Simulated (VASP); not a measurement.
# TiPd (Pm-3m) in VASP: notebook

Runs on TiPd. Level: PBEsol. Tasks: single point.

All numbers are computed with VASP 6.6.1; they aren't measurements. Logs are shortened: lines on timing, memory, paths and dates and some standing lists are left out, and cuts for length are marked.

### Step 1. The cell of the first run

The structure is cubic, space group Pm-3m (No. 221). The conventional cell has a = 3.115 Å, b = 3.115 Å, c = 3.115 Å, α = 90.00°, β = 90.00°, γ = 90.00°. Within 3.6 Å of Ti (site symmetry m-3m) lie 8 Pd at 2.70 Å and 6 Ti at 3.12 Å. Pd (site symmetry m-3m) has 8 Ti at 2.70 Å and 6 Pd at 3.12 Å within 3.6 Å.

### Step 2. Single point, PBEsol

Contents of INCAR:

```
ALGO = Normal
EDIFF = 1E-6
ENCUT = 520
GGA = PS
ISIF = 2
ISMEAR = -1
LASPH = T
LCHARG = F
LREAL = F
LWAVE = F
NBANDS = 18
NELM = 60
PREC = Accurate
SIGMA = 0.1
```

Contents of KPOINTS:

```
k-points
0
Gamma
  9 9 9
```

Contents of POSCAR:

```
TiPd
1.0
    3.1150838257      0.0000000000      0.0000000000
    0.0000000000      3.1150838257      0.0000000000
    0.0000000000      0.0000000000      3.1150838257
Ti Pd
1 1
Direct
    0.5000000000      0.5000000000      0.5000000000
    0.0000000000      0.0000000000      0.0000000000
```

Potentials or basis: VASP PAW PBE potentials, release 64 (Ti_sv, Pd).

On the command line:

```console
cat potpaw_PBE.64/Ti_sv/POTCAR potpaw_PBE.64/Pd/POTCAR > POTCAR
mpirun -np 1 vasp_std > vasp.out
```

OUTCAR:

```text
EDIFF = 1E-6
   ENCUT = 520
   GGA = PS
   ISIF = 2
   ISMEAR = -1
   LASPH = T
   LREAL = F
   NELM = 60
   PREC = Accurate

 ion  position               nearest neighbor table
   1  0.500  0.500  0.500-   2 2.70   2 2.70   2 2.70   2 2.70   2 2.70   2 2.70   2 2.70   2 2.70

   2  0.000  0.000  0.000-   1 2.70   1 2.70   1 2.70   1 2.70   1 2.70   1 2.70   1 2.70   1 2.70

  LATTYP: Found a simple cubic cell.
 ALAT       =     3.1150838257

  Lattice vectors:

 A1 = (   3.1150838257,   0.0000000000,   0.0000000000)
 A2 = (   0.0000000000,   3.1150838257,   0.0000000000)
 A3 = (   0.0000000000,   0.0000000000,   3.1150838257)

Analysis of symmetry for initial positions (statically):
=====================================================================
 Subroutine PRICEL returns:
 Original cell was already a primitive cell.

 Routine SETGRP: Setting up the symmetry group for a
 simple cubic supercell.

 Subroutine GETGRP returns: Found 48 space group operations
[... 9 lines left out ...]

 Routine SETGRP: Setting up the symmetry group for a
 simple cubic supercell.

 Subroutine GETGRP returns: Found 48 space group operations
[... 11 lines left out ...]
                                     Primitive cell

  volume of cell :      30.2280

  direct lattice vectors                    reciprocal lattice vectors
     3.115083826  0.000000000  0.000000000     0.321018649  0.000000000  0.000000000
     0.000000000  3.115083826  0.000000000     0.000000000  0.321018649  0.000000000
     0.000000000  0.000000000  3.115083826     0.000000000  0.000000000  0.321018649

  length of vectors
     3.115083826  3.115083826  3.115083826     0.321018649  0.321018649  0.321018649

  position of ions in fractional coordinates (direct lattice)
     0.500000000  0.500000000  0.500000000
     0.000000000  0.000000000  0.000000000

  ion indices of the primitive-cell ions
   primitive index   ion index
                 1           1
                 2           2

----------------------------------------------------------------------------------------

 KPOINTS: k-points

Automatic generation of k-mesh.
 Grid dimensions read from file:
 generate k-points for:    9    9    9

 Generating k-lattice:

  Cartesian coordinates                     Fractional coordinates (reciprocal lattice)
     0.035668739  0.000000000  0.000000000     0.111111111  0.000000000  0.000000000
     0.000000000  0.035668739  0.000000000     0.000000000  0.111111111  0.000000000
     0.000000000  0.000000000  0.035668739     0.000000000  0.000000000  0.111111111

  Length of vectors
     0.035668739  0.035668739  0.035668739

  Shift w.r.t. Gamma in fractional coordinates (k-lattice)
     0.000000000  0.000000000  0.000000000

 Subroutine IBZKPT returns following result:
 ===========================================

 Found     35 irreducible k-points:

 Following reciprocal coordinates:
            Coordinates               Weight
  0.000000  0.000000  0.000000      1.000000
  0.111111  0.000000  0.000000      6.000000
  0.222222  0.000000  0.000000      6.000000
  0.333333  0.000000  0.000000      6.000000
  0.444444  0.000000  0.000000      6.000000
  0.111111  0.111111  0.000000     12.000000
[... 16 lines left out ...]
  0.333333  0.333333  0.111111     24.000000
  0.444444  0.333333  0.111111     48.000000
 [... further k-points ...]
   k-points           NKPTS =     35   k-points in BZ     NKDIM =     35   number of bands    NBANDS=     18
   number of dos      NEDOS =    301   number of ions     NIONS =      2
   total plane-waves  NPLWV =  13824
   dimension x,y,z NGX =    24 NGY =   24 NGZ =   24
   dimension x,y,z NGXF=    48 NGYF=   48 NGZF=   48
   ions per type =               1   1
   NGX,Y,Z   is equivalent  to a cutoff of  12.81, 12.81, 12.81 a.u.
   NGXF,Y,Z  is equivalent  to a cutoff of  25.62, 25.62, 25.62 a.u.
 SYSTEM =  unknown system
   PREC   = accura    normal or accurate (medium, high low for compatibility)
   ISTART =      0    job   : 0-new  1-cont  2-samecut
   ICHARG =      2    charge: 1-file 2-atom 10-const
   ISPIN  =      1    spin polarized calculation?
   LNONCOLLINEAR =      F non collinear calculations
   LSORBIT =      F    spin-orbit coupling
   LASPH  =      T    aspherical Exc in radial PAW
   ENCUT  =  520.0 eV  38.22 Ry    6.18 a.u.   5.79  5.79  5.79*2*pi/ulx,y,z
   NELM   =     60;   NELMIN=  2; NELMDL= -5     # of ELM steps
   EDIFF  = 0.1E-05   stopping-criterion for ELM
   LREAL  =      F    real-space projection
   EDIFFG = 0.1E-04   stopping-criterion for IOM
   NSW    =      0    number of steps for IOM
   IBRION =     -1    ionic relax: 0-MD 1-quasi-New 2-CG
   NFREE  =      0    steps in history (QN), initial steepest desc. (CG)
   ISIF   =      2    stress and relaxation
   ISYM   =      2    0-nonsym 1-usesym 2-fastsym
   POTIM  = 0.5000    time-step for ionic-motion
   TEBEG  =    0.0;   TEEND  =   0.0 temperature during run
   PSTRESS=    0.0 pullay stress
   NELECT =      22.0000    total number of electrons
   NUPDOWN=      -1.0000    fix difference up-down
   EMIN   =  10.00;   EMAX   =-10.00  energy-range for DOS
   EFERMI =   0.00;   METHOD = LEGACY
   ISMEAR =    -1;   SIGMA  =   0.10  broadening in eV -4-tet -1-fermi 0-gaus
   EFERMI_NEDOS =   21; number of points for ismear=-14 and -15
   IALGO  =     38    algorithm
   IMIX   =      4    mixing-type and parameters
     AMIX     =   0.40;   BMIX     =  1.00
     AMIX_MAG =   1.60;   BMIX_MAG =  1.00
  volume/ion in A,a.u.               =      15.11       101.99
  Fermi-wavevector in a.u.,A,eV,Ry     =   1.472581  2.782775 29.504180  2.168496
  Thomas-Fermi vector in A             =   2.587579
   LORBIT       =      0    0 simple, 1 ext, 2 COOP (PROOUT), +10 PAW based schemes
   GGA     = PS    functional components
   LHFCALC =     F    Hartree Fock is set to
   AEXX    =    0.0000 exact exchange contribution
   IVDW    =     0    specifies the selected vdW correction
   LEPSILON=     F    determine dielectric tensor
   LRPA    =     F    only Hartree local field effects (RPA)
 non-spin polarized calculation
  energy-cutoff  :      520.00
  volume of cell :       30.23
 maximum number of plane-waves:       825
 NGX is ok and might be reduce to    24
   NGX = 11   NGY = 11   NGZ = 11

 number of electron      22.0000006 magnetization

 Free energy of the ion-electron system (eV)
  ---------------------------------------------------
  ext. energy  EPLUGINS =         0.00000000
  ---------------------------------------------------
  free energy    TOTEN  =       -15.30268109 eV

  energy without entropy =      -15.20134087  energy(sigma->0) =      -15.25201098

 E-fermi :  10.3928     XC(G=0): -12.7893

 val. band max:       10.3871941662   @ k =   0.3333   0.2222   0.0000
 cond. band min:      10.3941438344   @ k =   0.3333   0.3333   0.0000
 fundamental gap:      0.0069496683
 Fermi energy:        10.3928000912

 k-point     1 :       0.0000    0.0000    0.0000
  band No.  band energies     occupation
      1     -46.8214      2.00000
      2     -23.0674      2.00000
      3     -23.0674      2.00000
      4     -23.0674      2.00000
      5       2.7166      2.00000
      6       4.8440      2.00000
[... 10 lines left out ...]
     17      18.6387      0.00000
     18      18.6387      0.00000

 k-point     2 :       0.1111    0.0000    0.0000
  band No.  band energies     occupation
      1     -46.8191      2.00000
      2     -23.0917      2.00000
      3     -23.0662      2.00000
      4     -23.0662      2.00000
      5       2.9513      2.00000
      6       4.9325      2.00000
[... 10 lines left out ...]
     17      19.2459      0.00000
     18      19.2459      0.00000

 k-point     3 :       0.2222    0.0000    0.0000
  band No.  band energies     occupation
      1     -46.8131      2.00000
      2     -23.1527      2.00000
      3     -23.0630      2.00000
      4     -23.0630      2.00000
      5       3.6086      2.00000
      6       5.1774      2.00000
[... 10 lines left out ...]
     17      20.7558      0.00000
     18      20.7558      0.00000

 k-point     4 :       0.3333    0.0000    0.0000
  band No.  band energies     occupation
      1     -46.8064      2.00000
      2     -23.2214      2.00000
      3     -23.0594      2.00000
      4     -23.0594      2.00000
      5       4.5000      2.00000
      6       5.5059      2.00000
[... 10 lines left out ...]
     17      22.7396      0.00000
     18      22.7396      0.00000

 k-point     5 :       0.4444    0.0000    0.0000
  band No.  band energies     occupation
      1     -46.8020      2.00000
      2     -23.2659      2.00000
      3     -23.0570      2.00000
      4     -23.0570      2.00000
      5       5.1582      2.00000
      6       5.7649      2.00000
[... 10 lines left out ...]
     17      24.8833      0.00000
     18      24.8833      0.00000

 k-point     6 :       0.1111    0.1111    0.0000
  band No.  band energies     occupation
      1     -46.8168      2.00000
      2     -23.0926      2.00000
      3     -23.0876      2.00000
      4     -23.0648      2.00000
      5       3.1769      2.00000
      6       5.0375      2.00000
[... 10 lines left out ...]
     17      18.4710      0.00000
     18      19.7514      0.00000

 k-point     7 :       0.2222    0.1111    0.0000
  band No.  band energies     occupation
      1     -46.8110      2.00000
      2     -23.1505      2.00000
      3     -23.0858      2.00000
      4     -23.0613      2.00000
      5       3.8014      2.00000
      6       5.2686      2.00000
[... 10 lines left out ...]
     17      19.6213      0.00000
     18      21.0876      0.00000

 k-point     8 :       0.3333    0.1111    0.0000
  band No.  band energies     occupation
      1     -46.8044      2.00000
      2     -23.2181      2.00000
      3     -23.0814      2.00000
      4     -23.0573      2.00000
      5       4.6248      2.00000
      6       5.5697      2.00000
[... 10 lines left out ...]
     17      21.2397      0.00000
     18      22.9383      0.00000
[... 229 lines left out ...]
     17      22.6299      0.00000
     18      23.0873      0.00000

 k-point    20 :       0.2222    0.2222    0.1111
  band No.  band energies     occupation
      1     -46.8034      2.00000
      2     -23.1468      2.00000
      3     -23.1370      2.00000
      4     -23.0794      2.00000
      5       4.5027      2.00000
      6       5.5813      2.00000
[... 10 lines left out ...]
     17      18.4281      0.00000
     18      20.6526      0.00000

 k-point    21 :       0.3333    0.2222    0.1111
  band No.  band energies     occupation
      1     -46.7972      2.00000
      2     -23.2071      2.00000
      3     -23.1347      2.00000
      4     -23.0742      2.00000
      5       5.0353      2.00000
      6       5.6773      2.00000
[... 10 lines left out ...]
     17      19.2849      0.00000
     18      21.7926      0.00000

 k-point    22 :       0.4444    0.2222    0.1111
  band No.  band energies     occupation
      1     -46.7932      2.00000
      2     -23.2489      2.00000
      3     -23.1305      2.00000
      4     -23.0707      2.00000
      5       5.3804      2.00000
      6       5.5942      2.00000
[... 10 lines left out ...]
     17      20.5607      0.00000
     18      22.3553      0.00000

 k-point    23 :       0.3333    0.3333    0.1111
  band No.  band energies     occupation
      1     -46.7914      2.00000
      2     -23.2014      2.00000
      3     -23.1939      2.00000
      4     -23.0683      2.00000
      5       5.1206      2.00000
      6       5.4878      2.00000
[... 10 lines left out ...]
     17      18.3477      0.00000
     18      22.0581      0.00000

 k-point    24 :       0.4444    0.3333    0.1111
  band No.  band energies     occupation
      1     -46.7875      2.00000
      2     -23.2383      2.00000
      3     -23.1916      2.00000
      4     -23.0644      2.00000
      5       5.0882      2.00000
      6       5.3696      2.00000
[... 10 lines left out ...]
     17      18.8887      0.00000
     18      20.4970      0.00000

 [... further k-points ...]
[... 5 lines left out ...]
  --------------------------------------------------------------------------------------
  -------------------------------------------------------------------------------------
  Total        0.5642982      0.5642982      0.5642982      0.0000000      0.0000000     -0.0000000
  in kB       29.9095627     29.9095627     29.9095627      0.0000000      0.0000000     -0.0000000
  external PRESSURE =      29.9095627 kB  Pullay stress =       0.0000000 kB

 VOLUME and BASIS-vectors are now :
 -----------------------------------------------------------------------------
  energy-cutoff  :      520.00
  volume of cell :       30.23
      direct lattice vectors                 reciprocal lattice vectors
     3.115083826  0.000000000  0.000000000     0.321018649  0.000000000  0.000000000
     0.000000000  3.115083826  0.000000000     0.000000000  0.321018649  0.000000000
     0.000000000  0.000000000  3.115083826     0.000000000  0.000000000  0.321018649

 POSITION                                       TOTAL-FORCE (eV/Angst)
 -----------------------------------------------------------------------------------
      1.55754      1.55754      1.55754         0.000000      0.000000      0.000000
      0.00000      0.00000      0.00000         0.000000      0.000000      0.000000
 -----------------------------------------------------------------------------------
    total drift:                                0.000000      0.000000     -0.000000

  FREE ENERGIE OF THE ION-ELECTRON SYSTEM (eV)
  ---------------------------------------------------
  free  energy   TOTEN  =       -15.3026810939 eV

  energy  without entropy=      -15.2013408676  energy(sigma->0) =      -15.25201098
```

Run time: 8.7 s. Hardware: 1 thread of Intel Xeon 6975P-C, shared host; peak memory 0.15 GiB.

Results:

* Free energy: -15.3027 eV
* Pressure: 3.0 GPa
* Band gap on the k mesh: zero (band 11 reaches 10.87 eV, above the bottom of band 12 at 9.05 eV)

Caveat: the PAW data sets were made with another functional, which shifts forces and pressure a little.

(Part 1 of 2 ends here.)
